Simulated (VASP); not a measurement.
# MnO2 (Pyrolusite): convergence with the PAW data sets and SCF solver, part 2 of 3

How sensitive are energy, pressure and forces of MnO2 (Pyrolusite) to the PAW data sets and SCF solver? The series runs use PBE. The start is a cell from a database of measured crystal structures.

VASP 6.6.1, plane waves and PAW; the level of theory is named at each step.

Still holding for the runs below: The magnetic state follows from one typed start and may not be the lowest. Experiment finds antiferromagnetic order in this phase (below 92.7 K, arxiv:2401.02109), so this ferromagnetic run describes another state.

So far. Step 4 (PAW data sets: recommended 54: Mn pv O): With 50 valence electrons the pressure is 6.66 GPa, -0.50 GPa from the first of the series, after 17 cycles in 2 min. Step 5 (PAW data sets: semicore 64: Mn sv O): With 54 valence electrons the pressure is 3.92 GPa, -3.23 GPa from the first of the series, after 17 cycles in 2.6 min.

## Step 6: PAW data sets: GW 64: Mn sv GW O GW

This step: PBE, spin-polarised from a ferromagnetic start; plane waves and PAW (Mn_sv_GW, O_GW) (VASP 6.6.1).

INCAR reads:

```
SYSTEM = MnO2
PREC = Accurate
ENCUT = 540
EDIFF = 1E-06
NELM = 100
ISMEAR = -1
SIGMA = 0.05
LREAL = .FALSE.
ALGO = Normal
GGA = PE
NBANDS = 41
ISPIN = 2
MAGMOM = 4 4 0 0 0 0
LASPH = .TRUE.
LMAXMIX = 4
LORBIT = 11
LWAVE = .FALSE.
LCHARG = .FALSE.
KPAR = 4
ISIF = 2
```

POSCAR reads:

```
MnO2
1.0
    4.3983000000      0.0000000000      0.0000000000
    0.0000000000      4.3983000000      0.0000000000
    0.0000000000      0.0000000000      2.8730000000
Mn O
2 4
Direct
    0.0000000000      0.0000000000      0.0000000000
    0.5000000000      0.5000000000      0.5000000000
    0.3051500000      0.3051500000      0.0000000000
    0.1948500000      0.8051500000      0.5000000000
    0.6948500000      0.6948500000      0.0000000000
    0.8051500000      0.1948500000      0.5000000000
```

KPOINTS reads:

```
Automatic mesh
0
Gamma
6 6 9
0 0 0
```

The projector-augmented-wave data sets are Mn_sv_GW and O_GW (PBE family, release 64).

Command:

```sh
mpirun -np 4 vasp_std
```

The log of the run:

```text
[... set-up lines as in an earlier step ...]
 entering main loop
       N       E                     dE             d eps       ncg     rms          rms(c)
DAV:   1     0.728200893501E+03    0.72820E+03   -0.31877E+04 13911   0.234E+03
DAV:   2    -0.200587113428E+02   -0.74826E+03   -0.69250E+03 12818   0.929E+02
DAV:   3    -0.745321522258E+02   -0.54473E+02   -0.52706E+02 15902   0.281E+02
DAV:   4    -0.757005748089E+02   -0.11684E+01   -0.11560E+01 14434   0.458E+01
[...]
DAV:  15    -0.512848222730E+02   -0.17650E-04   -0.66594E-05 13824   0.355E-01    0.276E-02
DAV:  16    -0.512848186775E+02    0.35955E-05   -0.10610E-05 10888   0.923E-02    0.736E-03
DAV:  17    -0.512848182756E+02    0.40194E-06   -0.27051E-06  7480   0.376E-02
   1 F= -.51284818E+02 E0= -.51283284E+02  d E =-.306876E-02  mag=     5.9931
```

The job ended after 3.1 min (4 MPI ranks of AMD EPYC 7R43, shared host; peak memory 1.2 GiB; 12 min of CPU time).

OUTCAR, selected parts (step 6):

```text
  Total        1.7004359      1.7004359      1.2051697      0.0000000      0.0000000      0.0000000
  in kB       49.0191215     49.0191215     34.7418916      0.0000000      0.0000000      0.0000000
  external PRESSURE =      44.2600449 kB  Pullay stress =       0.0000000 kB

 POSITION                                       TOTAL-FORCE (eV/Angst)
 -----------------------------------------------------------------------------------
      0.00000      0.00000      0.00000         0.000000     -0.000000      0.000000
      2.19915      2.19915      1.43650         0.000000     -0.000000      0.000000
      1.34214      1.34214      0.00000        -0.021196     -0.021196      0.000000
      0.85701      3.54129      1.43650         0.021196     -0.021196      0.000000
      3.05616      3.05616      0.00000         0.021196      0.021196      0.000000
      3.54129      0.85701      1.43650        -0.021196      0.021196      0.000000
 -----------------------------------------------------------------------------------
    total drift:                                0.000000      0.000000      0.000000

  FREE ENERGIE OF THE ION-ELECTRON SYSTEM (eV)
  ---------------------------------------------------
  free  energy   TOTEN  =       -51.2848182756 eV

  energy  without entropy=      -51.2817495143  energy(sigma->0) =      -51.28328389

 magnetization (x)
# of ion       s       p       d       f       tot
--------------------------------------------------
    1        0.014   0.021   2.616   0.002   2.653
    2        0.014   0.021   2.616   0.002   2.653
    3        0.001   0.095   0.000   0.000   0.097
    4        0.001   0.095   0.000   0.000   0.097
    5        0.001   0.095   0.000   0.000   0.097
    6        0.001   0.095   0.000   0.000   0.097
--------------------------------------------------
tot          0.033   0.423   5.232   0.003   5.692

[... 1 part as in an earlier step ...]

[... 2 further parts left out ...]
[key lines of the parts left out:]
E-fermi :   5.6176
```

With 54 valence electrons the pressure is 4.43 GPa, -2.73 GPa from the first of the series, after 17 cycles in 3.1 min.

## Step 7: PAW data sets: hard 64: Mn pv O h

This step: PBE, spin-polarised from a ferromagnetic start; plane waves and PAW (Mn_pv, O_h) (VASP 6.6.1).

INCAR, as its differences from that of step 6:

```diff
@@ -2,3 +2,3 @@
 PREC = Accurate
-ENCUT = 540
+ENCUT = 1000
 EDIFF = 1E-06
@@ -10,3 +10,3 @@
 GGA = PE
-NBANDS = 41
+NBANDS = 39
 ISPIN = 2
```

POSCAR is that of step 6.

KPOINTS is that of step 6.

The projector-augmented-wave data sets are Mn_pv and O_h (PBE family, release 64).

Command:

```sh
mpirun -np 4 vasp_std
```

The log of the run:

```text
[... set-up lines as in an earlier step ...]
 entering main loop
       N       E                     dE             d eps       ncg     rms          rms(c)
DAV:   1     0.848459141187E+03    0.84846E+03   -0.39614E+04  7808   0.248E+03
DAV:   2     0.735554445500E+02   -0.77490E+03   -0.70735E+03  8054   0.628E+02
DAV:   3    -0.569962772546E+02   -0.13055E+03   -0.12271E+03  9136   0.226E+02
DAV:   4    -0.637647753713E+02   -0.67685E+01   -0.67116E+01  9032   0.521E+01
[...]
DAV:  15    -0.477286148492E+02   -0.50205E-05   -0.76218E-05  9573   0.801E-02    0.280E-02
DAV:  16    -0.477286142182E+02    0.63094E-06   -0.22663E-05  8633   0.407E-02    0.165E-02
DAV:  17    -0.477286141934E+02    0.24850E-07   -0.12202E-06  6027   0.120E-02
   1 F= -.47728614E+02 E0= -.47726852E+02  d E =-.352495E-02  mag=     5.9917
```

Run time: 4.6 min. Hardware: 4 MPI ranks; peak memory 2.2 GiB; 18 min of CPU time.

OUTCAR, selected parts (step 7):

```text
  Total        2.4919949      2.4919949      1.9519659      0.0000000      0.0000000      0.0000000
  in kB       71.8376975     71.8376975     56.2700740      0.0000000      0.0000000      0.0000000
  external PRESSURE =      66.6484896 kB  Pullay stress =       0.0000000 kB

 POSITION                                       TOTAL-FORCE (eV/Angst)
 -----------------------------------------------------------------------------------
      0.00000      0.00000      0.00000        -0.000000      0.000000      0.000000
      2.19915      2.19915      1.43650        -0.000000      0.000000      0.000000
      1.34214      1.34214      0.00000        -0.027360     -0.027360      0.000000
      0.85701      3.54129      1.43650         0.027360     -0.027360      0.000000
      3.05616      3.05616      0.00000         0.027360      0.027360     -0.000000
      3.54129      0.85701      1.43650        -0.027360      0.027360     -0.000000
 -----------------------------------------------------------------------------------
    total drift:                               -0.000000     -0.000000      0.000000

  FREE ENERGIE OF THE ION-ELECTRON SYSTEM (eV)
  ---------------------------------------------------
  free  energy   TOTEN  =       -47.7286141934 eV

  energy  without entropy=      -47.7250892476  energy(sigma->0) =      -47.72685172

 magnetization (x)
# of ion       s       p       d       tot
------------------------------------------
    1        0.018   0.029   2.650   2.696
    2        0.018   0.029   2.650   2.696
    3        0.002   0.072   0.000   0.074
    4        0.002   0.072   0.000   0.074
    5        0.002   0.072   0.000   0.074
    6        0.002   0.072   0.000   0.074
--------------------------------------------------
tot          0.042   0.347   5.299   5.688

[... 1 part as in an earlier step ...]

[... 2 further parts left out ...]
[key lines of the parts left out:]
E-fermi :   6.0341
```

With 50 valence electrons the pressure is 6.66 GPa, -0.49 GPa from the first of the series, after 17 cycles in 4.6 min.

## Step 8: PAW data sets: soft 64: Mn pv O s

This step: PBE, spin-polarised from a ferromagnetic start; plane waves and PAW (Mn_pv, O_s) (VASP 6.6.1).

INCAR, as its differences from that of step 7:

```diff
@@ -2,3 +2,3 @@
 PREC = Accurate
-ENCUT = 1000
+ENCUT = 400
 EDIFF = 1E-06
```

POSCAR is that of step 7.

KPOINTS is that of step 7.

PAW data sets: Mn_pv and O_s (PBE family, release 64).

Command:

```sh
mpirun -np 4 vasp_std
```

The log of the run:

```text
[... set-up lines as in an earlier step ...]
 entering main loop
       N       E                     dE             d eps       ncg     rms          rms(c)
DAV:   1     0.527423753055E+03    0.52742E+03   -0.23513E+04  8120   0.131E+03
DAV:   2    -0.299569623715E+02   -0.55738E+03   -0.52454E+03  7913   0.440E+02
DAV:   3    -0.635582613578E+02   -0.33601E+02   -0.33337E+02  8885   0.122E+02
DAV:   4    -0.639500068082E+02   -0.39175E+00   -0.39164E+00  8304   0.137E+01
[...]
DAV:  15    -0.476253173303E+02   -0.19851E-04   -0.10170E-04  8192   0.686E-02    0.532E-02
DAV:  16    -0.476253152678E+02    0.20625E-05   -0.72202E-06  8801   0.222E-02    0.229E-02
DAV:  17    -0.476253145132E+02    0.75463E-06   -0.26661E-06  7121   0.205E-02
   1 F= -.47625315E+02 E0= -.47623395E+02  d E =-.383989E-02  mag=     5.9906
```

Wall time 81 s (4 MPI ranks); peak memory 0.8 GiB.

From OUTCAR (step 8):

```text
  Total        2.3431727      2.3431727      2.0341197      0.0000000      0.0000000      0.0000000
  in kB       67.5475444     67.5475444     58.6383528      0.0000000      0.0000000      0.0000000
  external PRESSURE =      64.5778139 kB  Pullay stress =       0.0000000 kB

 POSITION                                       TOTAL-FORCE (eV/Angst)
 -----------------------------------------------------------------------------------
      0.00000      0.00000      0.00000        -0.000000     -0.000000      0.000000
      2.19915      2.19915      1.43650        -0.000000     -0.000000      0.000000
      1.34214      1.34214      0.00000        -0.050980     -0.050980     -0.000000
      0.85701      3.54129      1.43650         0.050980     -0.050980      0.000000
      3.05616      3.05616      0.00000         0.050980      0.050980      0.000000
      3.54129      0.85701      1.43650        -0.050980      0.050980      0.000000
 -----------------------------------------------------------------------------------
    total drift:                               -0.000000      0.000000      0.000000

  FREE ENERGIE OF THE ION-ELECTRON SYSTEM (eV)
  ---------------------------------------------------
  free  energy   TOTEN  =       -47.6253145132 eV

  energy  without entropy=      -47.6214746270  energy(sigma->0) =      -47.62339457

 magnetization (x)
# of ion       s       p       d       tot
------------------------------------------
    1        0.018   0.029   2.647   2.693
    2        0.018   0.029   2.647   2.693
    3        0.000   0.100   0.000   0.101
    4        0.000   0.100   0.000   0.101
    5        0.000   0.100   0.000   0.101
    6        0.000   0.100   0.000   0.101
--------------------------------------------------
tot          0.037   0.459   5.293   5.789

[... 1 part as in an earlier step ...]

[... 2 further parts left out ...]
[key lines of the parts left out:]
E-fermi :   5.8939
```

With 50 valence electrons the pressure is 6.46 GPa, -0.69 GPa from the first of the series, after 17 cycles in 81 s.

## Step 9: The PAW data sets series as a table

This step: convergence of PBE results with the datasets; plane waves and PAW (VASP 6.6.1).

No new run; the numbers come from the runs before.

Differences are taken from the run with recommended 64: Mn_pv O. Results of the series, by row:

```csv
setting,status,pressure (GPa),largest force difference (meV/Å),moment (μB),SCF cycles,wall time (s)
"minimal 64: Mn O, 520 eV",converged,7.152,7.414,5.992,17,119
"recommended 64: Mn_pv O, 520 eV",converged,6.656,0,5.991,17,128.1
"recommended 54: Mn_pv O, 520 eV",converged,6.656,0,5.991,17,120
"semicore 64: Mn_sv O, 520 eV",converged,3.923,17.61,5.993,17,155
"gw 64: Mn_sv_GW O_GW, 540 eV",converged,4.426,13.15,5.993,17,186.1
"hard 64: Mn_pv O_h, 1000 eV",converged,6.665,6.985,5.992,17,276.1
"soft 64: Mn_pv O_s, 400 eV",converged,6.458,16.64,5.991,17,81
```

## Step 10: SCF solver: ALGO = Normal

This step: PBE, spin-polarised from a ferromagnetic start; plane waves and PAW (Mn_pv, O) (VASP 6.6.1).

All solvers should reach one answer; they differ in cycles and robustness.

INCAR, as its differences from that of step 8:

```diff
@@ -2,3 +2,3 @@
 PREC = Accurate
-ENCUT = 400
+ENCUT = 520
 EDIFF = 1E-06
```

POSCAR is that of step 8.

KPOINTS is that of step 8.

The projector-augmented-wave data sets are Mn_pv and O (PBE family, release 64).

Command:

```sh
mpirun -np 4 vasp_std
```

The log of the run:

```text
[... set-up lines as in an earlier step ...]
 entering main loop
       N       E                     dE             d eps       ncg     rms          rms(c)
[... 17 cycles as in an earlier step ...]
   1 F= -.47685623E+02 E0= -.47683780E+02  d E =-.368516E-02  mag=     5.9910
```

It took 2.1 min on 4 MPI ranks; peak memory 1.1 GiB.

OUTCAR, selected parts (step 10):

```text
   NELECT =      50.0000    total number of electrons

 E-fermi :   5.4844

 spin component 1
 k-point     1 :       0.0000    0.0000    0.0000
  band No.  band energies     occupation
    ...
     25       4.1832      1.00000
     26       4.1832      1.00000
     27       4.7317      1.00000
     28       5.2775      0.98430
     29       5.2810      0.98320
     30       8.1846      0.00000
     31       8.1846      0.00000
     32       8.9080      0.00000
     33      13.0804      0.00000
     34      16.4403      0.00000
    ...

 k-point     2 :       0.1667    0.0000    0.0000
  band No.  band energies     occupation
    ...
     24       3.9292      1.00000
     25       3.9501      1.00000
     26       4.1007      1.00000
     27       4.6469      1.00000
     28       5.1963      0.99687
     29       5.8223      0.00116
     30       8.1117      0.00000
     31       8.1377      0.00000
     32       8.7820      0.00000
     33      13.4644      0.00000
    ...

[... 14 parts as in an earlier step ...]

[... 13 further parts left out ...]
```

Numbers from this step:

| Quantity | Value |
| --- | --- |
| free energy (TOTEN) | -47.69 eV |
| energy at zero smearing | -47.68 eV |
| Fermi energy | 5.484 eV |
| pressure | 6.656 GPa |

The series starts at -7.9473 eV an atom and 6.66 GPa, after 17 cycles in 2.1 min.

## Step 11: SCF solver: ALGO = Fast

INCAR, as its differences from that of step 10:

```diff
@@ -8,3 +8,3 @@
 LREAL = .FALSE.
-ALGO = Normal
+ALGO = Fast
 GGA = PE
```

POSCAR is that of step 10.

KPOINTS is that of step 10.

Command:

```sh
mpirun -np 4 vasp_std
```

The log of the run:

```text
[... set-up lines as in an earlier step ...]
 entering main loop
       N       E                     dE             d eps       ncg     rms          rms(c)
[... 5 cycles as in an earlier step ...]
RMM:   6    -0.592941734672E+02    0.45983E+01   -0.73976E+01  9237   0.552E+01    0.534E+01
RMM:   7    -0.505591207588E+02    0.87351E+01   -0.18081E+01  9139   0.252E+01    0.224E+01
RMM:   8    -0.481176843523E+02    0.24414E+01   -0.19669E+00  9123   0.828E+00    0.915E+00
RMM:   9    -0.476942045150E+02    0.42348E+00   -0.76665E-01  9269   0.521E+00    0.366E+00
[...]
RMM:  15    -0.476856188756E+02   -0.50100E-05   -0.25627E-05  9602   0.297E-02    0.175E-02
RMM:  16    -0.476856223395E+02   -0.34639E-05   -0.60346E-06  8679   0.172E-02    0.752E-03
RMM:  17    -0.476856224660E+02   -0.12642E-06   -0.16502E-06  6475   0.756E-03
   1 F= -.47685622E+02 E0= -.47683778E+02  d E =-.368931E-02  mag=     5.9910
```

The job ended after 2.4 min (4 MPI ranks; peak memory 1 GiB; 9.2 min of CPU time).

From OUTCAR (step 11):

```text
  Total        2.4896711      2.4896711      2.0090867      0.0000000      0.0000000      0.0000000
  in kB       71.7707095     71.7707095     57.9167165      0.0000000      0.0000000      0.0000000
  external PRESSURE =      67.1527118 kB  Pullay stress =       0.0000000 kB

 POSITION                                       TOTAL-FORCE (eV/Angst)
 -----------------------------------------------------------------------------------
      0.00000      0.00000      0.00000         0.000000      0.000000      0.000000
      2.19915      2.19915      1.43650         0.000000      0.000000      0.000000
      1.34214      1.34214      0.00000        -0.034024     -0.034024     -0.000000
      0.85701      3.54129      1.43650         0.034024     -0.034024     -0.000000
      3.05616      3.05616      0.00000         0.034024      0.034024      0.000000
      3.54129      0.85701      1.43650        -0.034024      0.034024      0.000000
 -----------------------------------------------------------------------------------
    total drift:                                0.000000      0.000000      0.000000

  FREE ENERGIE OF THE ION-ELECTRON SYSTEM (eV)
  ---------------------------------------------------
  free  energy   TOTEN  =       -47.6856224660 eV

  energy  without entropy=      -47.6819331562  energy(sigma->0) =      -47.68377781

[... 3 parts as in an earlier step ...]

[... 1 further part left out ...]
[key lines of the parts left out:]
E-fermi :   5.4842
```

Against the first of the series the energy stays within 0.01 meV an atom; the pressure moves by +0.06 GPa, after 17 cycles in 2.4 min.

## Step 12: SCF solver: ALGO = VeryFast

INCAR, as its differences from that of step 11:

```diff
@@ -8,3 +8,3 @@
 LREAL = .FALSE.
-ALGO = Fast
+ALGO = VeryFast
 GGA = PE
```

POSCAR is that of step 11.

KPOINTS is that of step 11.

Command:

```sh
mpirun -np 4 vasp_std
```

The log of the run:

```text
[... set-up lines as in an earlier step ...]
 entering main loop
       N       E                     dE             d eps       ncg     rms          rms(c)
RMM:   1    -0.333039722586E+02   -0.33304E+02   -0.29084E+04  3900   0.139E+03
RMM:   2    -0.145221158008E+01    0.31852E+02   -0.54104E+03  3900   0.348E+02
RMM:   3    -0.273740981337E+02   -0.25922E+02   -0.93375E+02  3900   0.156E+02
RMM:   4    -0.585959126901E+02   -0.31222E+02   -0.20942E+02  3900   0.867E+01
[...]
RMM:  22    -0.476856186762E+02    0.57545E-05   -0.15993E-05  9854   0.277E-02    0.186E-02
RMM:  23    -0.476856226575E+02   -0.39813E-05   -0.82612E-06  8996   0.210E-02    0.597E-03
RMM:  24    -0.476856225298E+02    0.12771E-06   -0.13358E-06  6226   0.780E-03
   1 F= -.47685623E+02 E0= -.47683779E+02  d E =-.368688E-02  mag=     5.9910
```

The job ended after 3 min (4 MPI ranks; peak memory 1.1 GiB).

Parts of OUTCAR (step 12):

```text
  Total        2.4851553      2.4851553      2.0042194      0.0000000      0.0000000      0.0000000
  in kB       71.6405291     71.6405291     57.7764047      0.0000000      0.0000000      0.0000000
  external PRESSURE =      67.0191543 kB  Pullay stress =       0.0000000 kB

 POSITION                                       TOTAL-FORCE (eV/Angst)
 -----------------------------------------------------------------------------------
      0.00000      0.00000      0.00000         0.000000     -0.000000     -0.000000
      2.19915      2.19915      1.43650         0.000000     -0.000000     -0.000000
      1.34214      1.34214      0.00000        -0.033942     -0.033942      0.000000
      0.85701      3.54129      1.43650         0.033942     -0.033942      0.000000
      3.05616      3.05616      0.00000         0.033942      0.033942     -0.000000
      3.54129      0.85701      1.43650        -0.033942      0.033942     -0.000000
 -----------------------------------------------------------------------------------
    total drift:                                0.000000      0.000000      0.000000

  FREE ENERGIE OF THE ION-ELECTRON SYSTEM (eV)
  ---------------------------------------------------
  free  energy   TOTEN  =       -47.6856225298 eV

  energy  without entropy=      -47.6819356509  energy(sigma->0) =      -47.68377909

[... 3 parts as in an earlier step ...]

[... 1 further part left out ...]
[key lines of the parts left out:]
E-fermi :   5.4841
```

Against the first of the series the energy stays within 0.01 meV an atom; the pressure moves by +0.05 GPa, after 24 cycles in 3 min.

(Continued in part 3 of 3.)

[Lines on the potential files, build, host, timing and source positions are cut from VASP's logs without a mark.]

[Logs are printed without paths, hosts, clocks, repeated set-up lines and the standing remarks that a program may print on its own settings, such as how far it seeks lower states.]

[Hosts, paths, dates, database ids (printed as entryN), source tags and the programs' standing remarks are cut or masked in the printed files.]

[A measured line is paired with the nearest computed mode of its activity, which favours agreement.]

[In band tables of VASP the shares of atoms and orbitals are scaled to a sum of 1 inside the atoms' spheres.]
